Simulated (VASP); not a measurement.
# TiIN (Pmmn) in VASP: single point with HSE06

Aim: the single point of TiIN with HSE06.

All numbers are computed with VASP 6.6.1; they aren't measurements. Logs are shortened: lines on timing, memory, paths and dates and some standing lists are left out, and cuts for length are marked.

## 1. The crystal as given

Symmetry: Pmmn, No. 59, orthorhombic system. The conventional cell has a = 3.517 Å, b = 3.943 Å, c = 8.959 Å, α = 90.00°, β = 90.00°, γ = 90.00°. N (site symmetry mm2) has 4 Ti at 2.02 Å as nearest neighbours. Ti (site symmetry mm2) is surrounded by 4 N at 2.02 Å. I (site symmetry mm2) is surrounded by 2 Ti at 2.74 Å and 1 N at 3.09 Å.

## 2. Single point, HSE06, collinear spin, typed start

The input, POSCAR:

```
TiIN
1.0
    3.9428297500      0.0000000000      0.0000000000
    0.0000000000      3.5166319600      0.0000000000
    0.0000000000      0.0000000000      8.9591576700
N Ti I
2 2 2
Direct
    0.0000000000      0.0000000000      0.9700000000
    0.5000000000      0.5000000000      0.0300000000
    0.0000000000      0.5000000000      0.0800000000
    0.5000000000      0.0000000000      0.9200000000
    0.0000000000      0.0000000000      0.3150000000
    0.5000000000      0.5000000000      0.6850000000
```

The input, INCAR.step1:

```
SYSTEM = TiIN
PREC     = Accurate       ! precision mode
ENCUT    = 520            ! plane-wave cutoff, eV
EDIFF    = 1E-5           ! SCF threshold, eV
ISMEAR   = 1              ! smearing method
SIGMA    = 0.0186         ! smearing width, eV
LREAL    = .False.        ! projectors in reciprocal space
LASPH    = .True.         ! aspherical terms in the spheres
NELM     = 150            ! most SCF steps
ALGO     = Normal         ! electronic algorithm
ISIF     = 2              ! what is computed and relaxed
LWAVE    = .True.         ! write WAVECAR
LCHARG   = .False.        ! write CHGCAR
ISPIN    = 2              ! spin polarisation
MAGMOM   = 0 0 1 1 0 0    ! initial moments
LORBIT   = 11             ! projections on sites
LMAXMIX  = 4              ! l up to which the mixer works
NBANDS   = 37             ! bands
GGA      = PE             ! functional
```

The input, INCAR.step2:

```
SYSTEM = TiIN
PREC     = Accurate       ! precision mode
ENCUT    = 520            ! plane-wave cutoff, eV
EDIFF    = 1E-6           ! SCF threshold, eV
ISMEAR   = 1              ! smearing method
SIGMA    = 0.0186         ! smearing width, eV
LREAL    = .False.        ! projectors in reciprocal space
LASPH    = .True.         ! aspherical terms in the spheres
NELM     = 150            ! most SCF steps
ALGO     = Normal         ! electronic algorithm
ISIF     = 2              ! what is computed and relaxed
LWAVE    = .False.        ! write WAVECAR
LCHARG   = .False.        ! write CHGCAR
ISPIN    = 2              ! spin polarisation
MAGMOM   = 0 0 1 1 0 0    ! initial moments
LORBIT   = 11             ! projections on sites
LMAXMIX  = 4              ! l up to which the mixer works
GGA      = PE             ! functional
LHFCALC  = .True.         ! exact exchange
HFSCREEN = 0.2079         ! screening, 1/A
PRECFOCK = Fast         
NBANDS   = 37             ! bands
ISTART   = 1
```

The input, KPOINTS:

```
Automatic mesh
0
Gamma
  3 3 1
  0 0 0
```

Potentials or basis: VASP PAW PBE potentials, release 64 (N, Ti_sv, I).

Run with:

```sh
> cat potpaw_PBE.64/N/POTCAR potpaw_PBE.64/Ti_sv/POTCAR potpaw_PBE.64/I/POTCAR > POTCAR
> cp INCAR.step1 INCAR
> mpirun -np 1 vasp_std > vasp.out
> cp INCAR.step2 INCAR
> mpirun -np 1 vasp_std > vasp.out
```

OUTCAR:

```text
SYSTEM = TiIN
   PREC = Accurate
   ENCUT = 520
   EDIFF = 1E-6
   ISMEAR = 1
   LREAL = .False.
   LASPH = .True.
   NELM = 150
   ISIF = 2
   ISPIN = 2
   LORBIT = 11
   GGA = PE
   LHFCALC = .True.
   HFSCREEN = 0.2079
   PRECFOCK = Fast
   ISTART = 1

 ion  position               nearest neighbor table
   1  0.000  0.000  0.970-   3 2.02   3 2.02   4 2.02   4 2.02
   2  0.500  0.500  0.030-   4 2.02   4 2.02   3 2.02   3 2.02
   3  0.000  0.500  0.080-   1 2.02   1 2.02   2 2.02   2 2.02   5 2.74   5 2.74
   4  0.500  0.000  0.920-   2 2.02   2 2.02   1 2.02   1 2.02   6 2.74   6 2.74
   5  0.000  0.000  0.315-   3 2.74   3 2.74
   6  0.500  0.500  0.685-   4 2.74   4 2.74

  LATTYP: Found a simple orthorhombic cell.
 ALAT       =     3.5166319600
 B/A-ratio  =     1.1211948805
 C/A-ratio  =     2.5476529167

  Lattice vectors:

 A1 = (   0.0000000000,  -3.5166319600,   0.0000000000)
 A2 = (   3.9428297500,   0.0000000000,   0.0000000000)
 A3 = (   0.0000000000,   0.0000000000,   8.9591576700)

Analysis of symmetry for initial positions (statically):
=====================================================================
 Subroutine PRICEL returns:
 Original cell was already a primitive cell.

 Routine SETGRP: Setting up the symmetry group for a
 simple orthorhombic supercell.

 Subroutine GETGRP returns: Found  8 space group operations
 (whereof  4 operations were pure point group operations)
 out of a pool of  8 trial point group operations.

The static configuration has the point symmetry C_2v.
 The point group associated with its full space group is D_2h.

Analysis of symmetry for dynamics (positions and initial velocities):
=====================================================================
 Subroutine PRICEL returns:
 Original cell was already a primitive cell.

 Routine SETGRP: Setting up the symmetry group for a
 simple orthorhombic supercell.

 Subroutine GETGRP returns: Found  8 space group operations
 (whereof  4 operations were pure point group operations)
 out of a pool of  8 trial point group operations.

The dynamic configuration has the point symmetry C_2v.
 The point group associated with its full space group is D_2h.

Analysis of structural, dynamic, and magnetic symmetry:
=====================================================================
 Subroutine PRICEL returns:
 Original cell was already a primitive cell.

 Routine SETGRP: Setting up the symmetry group for a
 simple orthorhombic supercell.

 Subroutine GETGRP returns: Found  8 space group operations
 (whereof  4 operations were pure point group operations)
 out of a pool of  8 trial point group operations.

The overall configuration has the point symmetry C_2v.
 The point group associated with its full space group is D_2h.

 Subroutine INISYM returns: Found  8 space group operations
 (whereof  4 operations are pure point group operations),
 and found     1 'primitive' translations

----------------------------------------------------------------------------------------

                                     Primitive cell

  volume of cell :     124.2230

  direct lattice vectors                    reciprocal lattice vectors
     3.942829750  0.000000000  0.000000000     0.253624950  0.000000000  0.000000000
     0.000000000  3.516631960  0.000000000     0.000000000  0.284362996  0.000000000
     0.000000000  0.000000000  8.959157670     0.000000000  0.000000000  0.111617636

  length of vectors
     3.942829750  3.516631960  8.959157670     0.253624950  0.284362996  0.111617636

  position of ions in fractional coordinates (direct lattice)
     0.000000000  0.000000000  0.970000000
     0.500000000  0.500000000  0.030000000
     0.000000000  0.500000000  0.080000000
     0.500000000  0.000000000  0.920000000
     0.000000000  0.000000000  0.315000000
     0.500000000  0.500000000  0.685000000

  ion indices of the primitive-cell ions
   primitive index   ion index
                 1           1
                 2           2
                 3           3
                 4           4
                 5           5
                 6           6
[... 39 lines left out ...]
   NGX,Y,Z   is equivalent  to a cutoff of  12.65, 13.24, 12.99 a.u.
   NGXF,Y,Z  is equivalent  to a cutoff of  25.30, 26.47, 25.98 a.u.
 SYSTEM =  TiIN
   PREC   = accura    normal or accurate (medium, high low for compatibility)
   ISTART =      1    job   : 0-new  1-cont  2-samecut
   ICHARG =      0    charge: 1-file 2-atom 10-const
   ISPIN  =      2    spin polarized calculation?
   LNONCOLLINEAR =      F non collinear calculations
   LSORBIT =      F    spin-orbit coupling
   LASPH  =      T    aspherical Exc in radial PAW
   ENCUT  =  520.0 eV  38.22 Ry    6.18 a.u.   7.33  6.54 16.66*2*pi/ulx,y,z
   NELM   =    150;   NELMIN=  2; NELMDL=  0     # of ELM steps
   EDIFF  = 0.1E-05   stopping-criterion for ELM
   LREAL  =      F    real-space projection
   EDIFFG = 0.1E-04   stopping-criterion for IOM
   NSW    =      0    number of steps for IOM
   IBRION =     -1    ionic relax: 0-MD 1-quasi-New 2-CG
   NFREE  =      0    steps in history (QN), initial steepest desc. (CG)
   ISIF   =      2    stress and relaxation
   ISYM   =      3    0-nonsym 1-usesym 2-fastsym
   POTIM  = 0.5000    time-step for ionic-motion
   TEBEG  =    0.0;   TEEND  =   0.0 temperature during run
   PSTRESS=    0.0 pullay stress
   NELECT =      48.0000    total number of electrons
   NUPDOWN=      -1.0000    fix difference up-down
   EMIN   =  10.00;   EMAX   =-10.00  energy-range for DOS
   EFERMI =   0.00;   METHOD = LEGACY
   ISMEAR =     1;   SIGMA  =   0.02  broadening in eV -4-tet -1-fermi 0-gaus
   EFERMI_NEDOS =   21; number of points for ismear=-14 and -15
   IALGO  =     38    algorithm
   IMIX   =      1    mixing-type and parameters
     AMIX     =   0.40;   BMIX     =  1.00
     AMIX_MAG =   1.60;   BMIX_MAG =  1.00
  volume/ion in A,a.u.               =      20.70       139.72
  Fermi-wavevector in a.u.,A,eV,Ry     =   1.192398  2.253305 19.344937  1.421813
  Thomas-Fermi vector in A             =   2.328437
   LORBIT       =     11    0 simple, 1 ext, 2 COOP (PROOUT), +10 PAW based schemes
   GGA     = PE    functional components
   LHFCALC =     T    Hartree Fock is set to
   PRECFOCK=fast      Normal, Fast or Accurate (Low or Medium for compatibility)
   ENCUT4O =  -1.0   cutoff for four orbital integrals eV
   NKREDX  =     1    reduce k-point grid by
   NKREDY  =     1    reduce k-point grid by
   NKREDZ  =     1    reduce k-point grid by
   AEXX    =    0.2500 exact exchange contribution
   HFSCREEN=    0.2079 screening length (either q_TF or 0.3 A-1)
   HFSCREENC=   0.2079 screening length for correlation (either q_TF or 0.3 A-1)
   ENCUTFOCK=  -1.0 apply spherical cutoff to Coloumb kernel
   IVDW    =     0    specifies the selected vdW correction
   LEPSILON=     F    determine dielectric tensor
   LRPA    =     F    only Hartree local field effects (RPA)
 spin polarized calculation
 Methfessel and Paxton  Order N= 1 SIGMA  =   0.02
  energy-cutoff  :      520.00
  volume of cell :      124.22
 maximum number of plane-waves:      3352
 NGX is ok and might be reduce to    30
  NGX = 16; NGY = 14; NGZ = 36

 number of electron      47.9999992 magnetization       0.0001728

 number of electron      47.9999992 magnetization      -0.0001037

 Free energy of the ion-electron system (eV)
  ---------------------------------------------------
  ext. energy  EPLUGINS =         0.00000000
  ---------------------------------------------------
  free energy    TOTEN  =       -51.20461413 eV

  energy without entropy =      -51.20461413  energy(sigma->0) =      -51.20461413

 E-fermi :   4.8363     XC(G=0):  -7.9758

 val. band max:        4.7306469177   @ k =   0.0000   0.0000   0.0000
 cond. band min:       5.6559528526   @ k =   0.0000   0.0000   0.0000
 fundamental gap:      0.9253059349
 Fermi energy:         4.8363186264

 spin component 1

 k-point     1 :       0.0000    0.0000    0.0000
  band No.  band energies     occupation
      1     -57.5281      1.00000
      2     -57.4599      1.00000
      3     -32.2215      1.00000
      4     -32.2208      1.00000
      5     -32.1218      1.00000
      6     -32.0979      1.00000
[... 145 lines left out ...]
     35      12.0228      0.00000
     36      12.5125      0.00000
 Fermi energy:         4.8363186264

 spin component 2

 k-point     1 :       0.0000    0.0000    0.0000
  band No.  band energies     occupation
      1     -57.5281      1.00000
      2     -57.4599      1.00000
      3     -32.2216      1.00000
      4     -32.2208      1.00000
      5     -32.1218      1.00000
      6     -32.0979      1.00000
[... 145 lines left out ...]
     35      12.0228      0.00000
     36      12.5125      0.00000
 [bands above 36 left out]

------------------------ aborting loop because EDIFF is reached ----------------------------------------

  FORCE on cell =-STRESS in cart. coord.  units (eV):
  Direction    XX          YY          ZZ          XY          YZ          ZX
  --------------------------------------------------------------------------------------
  -------------------------------------------------------------------------------------
  Total       -1.5536271      2.3148613      2.8403433      0.0000000      0.0000000      0.0000000
  in kB      -20.0380405     29.8561239     36.6335747      0.0000000      0.0000000      0.0000000
  external PRESSURE =      15.4838860 kB  Pullay stress =       0.0000000 kB

 VOLUME and BASIS-vectors are now :
 -----------------------------------------------------------------------------
  energy-cutoff  :      520.00
  volume of cell :      124.22
      direct lattice vectors                 reciprocal lattice vectors
     3.942829750  0.000000000  0.000000000     0.253624950  0.000000000  0.000000000
     0.000000000  3.516631960  0.000000000     0.000000000  0.284362996  0.000000000
     0.000000000  0.000000000  8.959157670     0.000000000  0.000000000  0.111617636

 POSITION                                       TOTAL-FORCE (eV/Angst)
 -----------------------------------------------------------------------------------
      0.00000      0.00000      8.69038         0.000000      0.000000     -0.459119
      1.97141      1.75832      0.26877         0.000000      0.000000      0.459119
      0.00000      1.75832      0.71673         0.000000      0.000000     -0.772345
      1.97141      0.00000      8.24243         0.000000      0.000000      0.772345
      0.00000      0.00000      2.82213         0.000000      0.000000      0.588975
      1.97141      1.75832      6.13702         0.000000      0.000000     -0.588975
 -----------------------------------------------------------------------------------
    total drift:                               -0.000001     -0.000000     -0.000000

  FREE ENERGIE OF THE ION-ELECTRON SYSTEM (eV)
  ---------------------------------------------------
  free  energy   TOTEN  =       -51.2046141300 eV

  energy  without entropy=      -51.2046141300  energy(sigma->0) =      -51.20461413

 total charge

# of ion       s       p       d       tot
------------------------------------------
    1        1.268   2.500   0.000   3.768
    2        1.268   2.500   0.000   3.768
    3        2.207   6.251   1.748  10.206
    4        2.207   6.251   1.748  10.206
    5        1.511   2.918   0.022   4.451
    6        1.511   2.918   0.022   4.451
--------------------------------------------------
tot          9.971  23.339   3.541  36.851

 magnetization (x)

# of ion       s       p       d       tot
------------------------------------------
    1        0.000   0.000   0.000   0.000
    2        0.000   0.000   0.000   0.000
    3       -0.000  -0.000  -0.000  -0.000
    4       -0.000  -0.000  -0.000  -0.000
    5        0.000   0.000  -0.000   0.000
    6        0.000   0.000  -0.000   0.000
--------------------------------------------------
tot         -0.000   0.000  -0.000   0.000
```

Wall time 6.6 min (1 thread of Intel Xeon Platinum 8488C (Sapphire Rapids), shared host); peak memory 0.4 GiB.

Results:

| Quantity | Value |
| --- | --- |
| Free energy | -51.2046 eV |
| Pressure | 1.5 GPa |
| Largest force | 0.772 eV/Å |
| Band gap on the k mesh | 0.93 eV, direct |
| Net moment | 0.00 μB per cell |
| Valence electrons inside the program's atomic spheres | N 3.77; Ti 10.21; I 4.45 |

Forces in eV/Å, atoms in the order of the input:
```
N    0.000  0.000 -0.459
N    0.000  0.000  0.459
Ti   0.000  0.000 -0.772
Ti   0.000  0.000  0.772
I    0.000  0.000  0.589
I    0.000  0.000 -0.589
```

Caveat: the k mesh is coarse (spacing up to 0.70 Å⁻¹), so the values aren't converged, least of all with exact exchange; the PAW data sets were made with another functional, which shifts forces and pressure a little; spin-orbit coupling is left out, which moves the levels of the heavy elements; this functional lacks dispersion, which binds the layers, so the pressure and a relaxed spacing across them are unreliable.
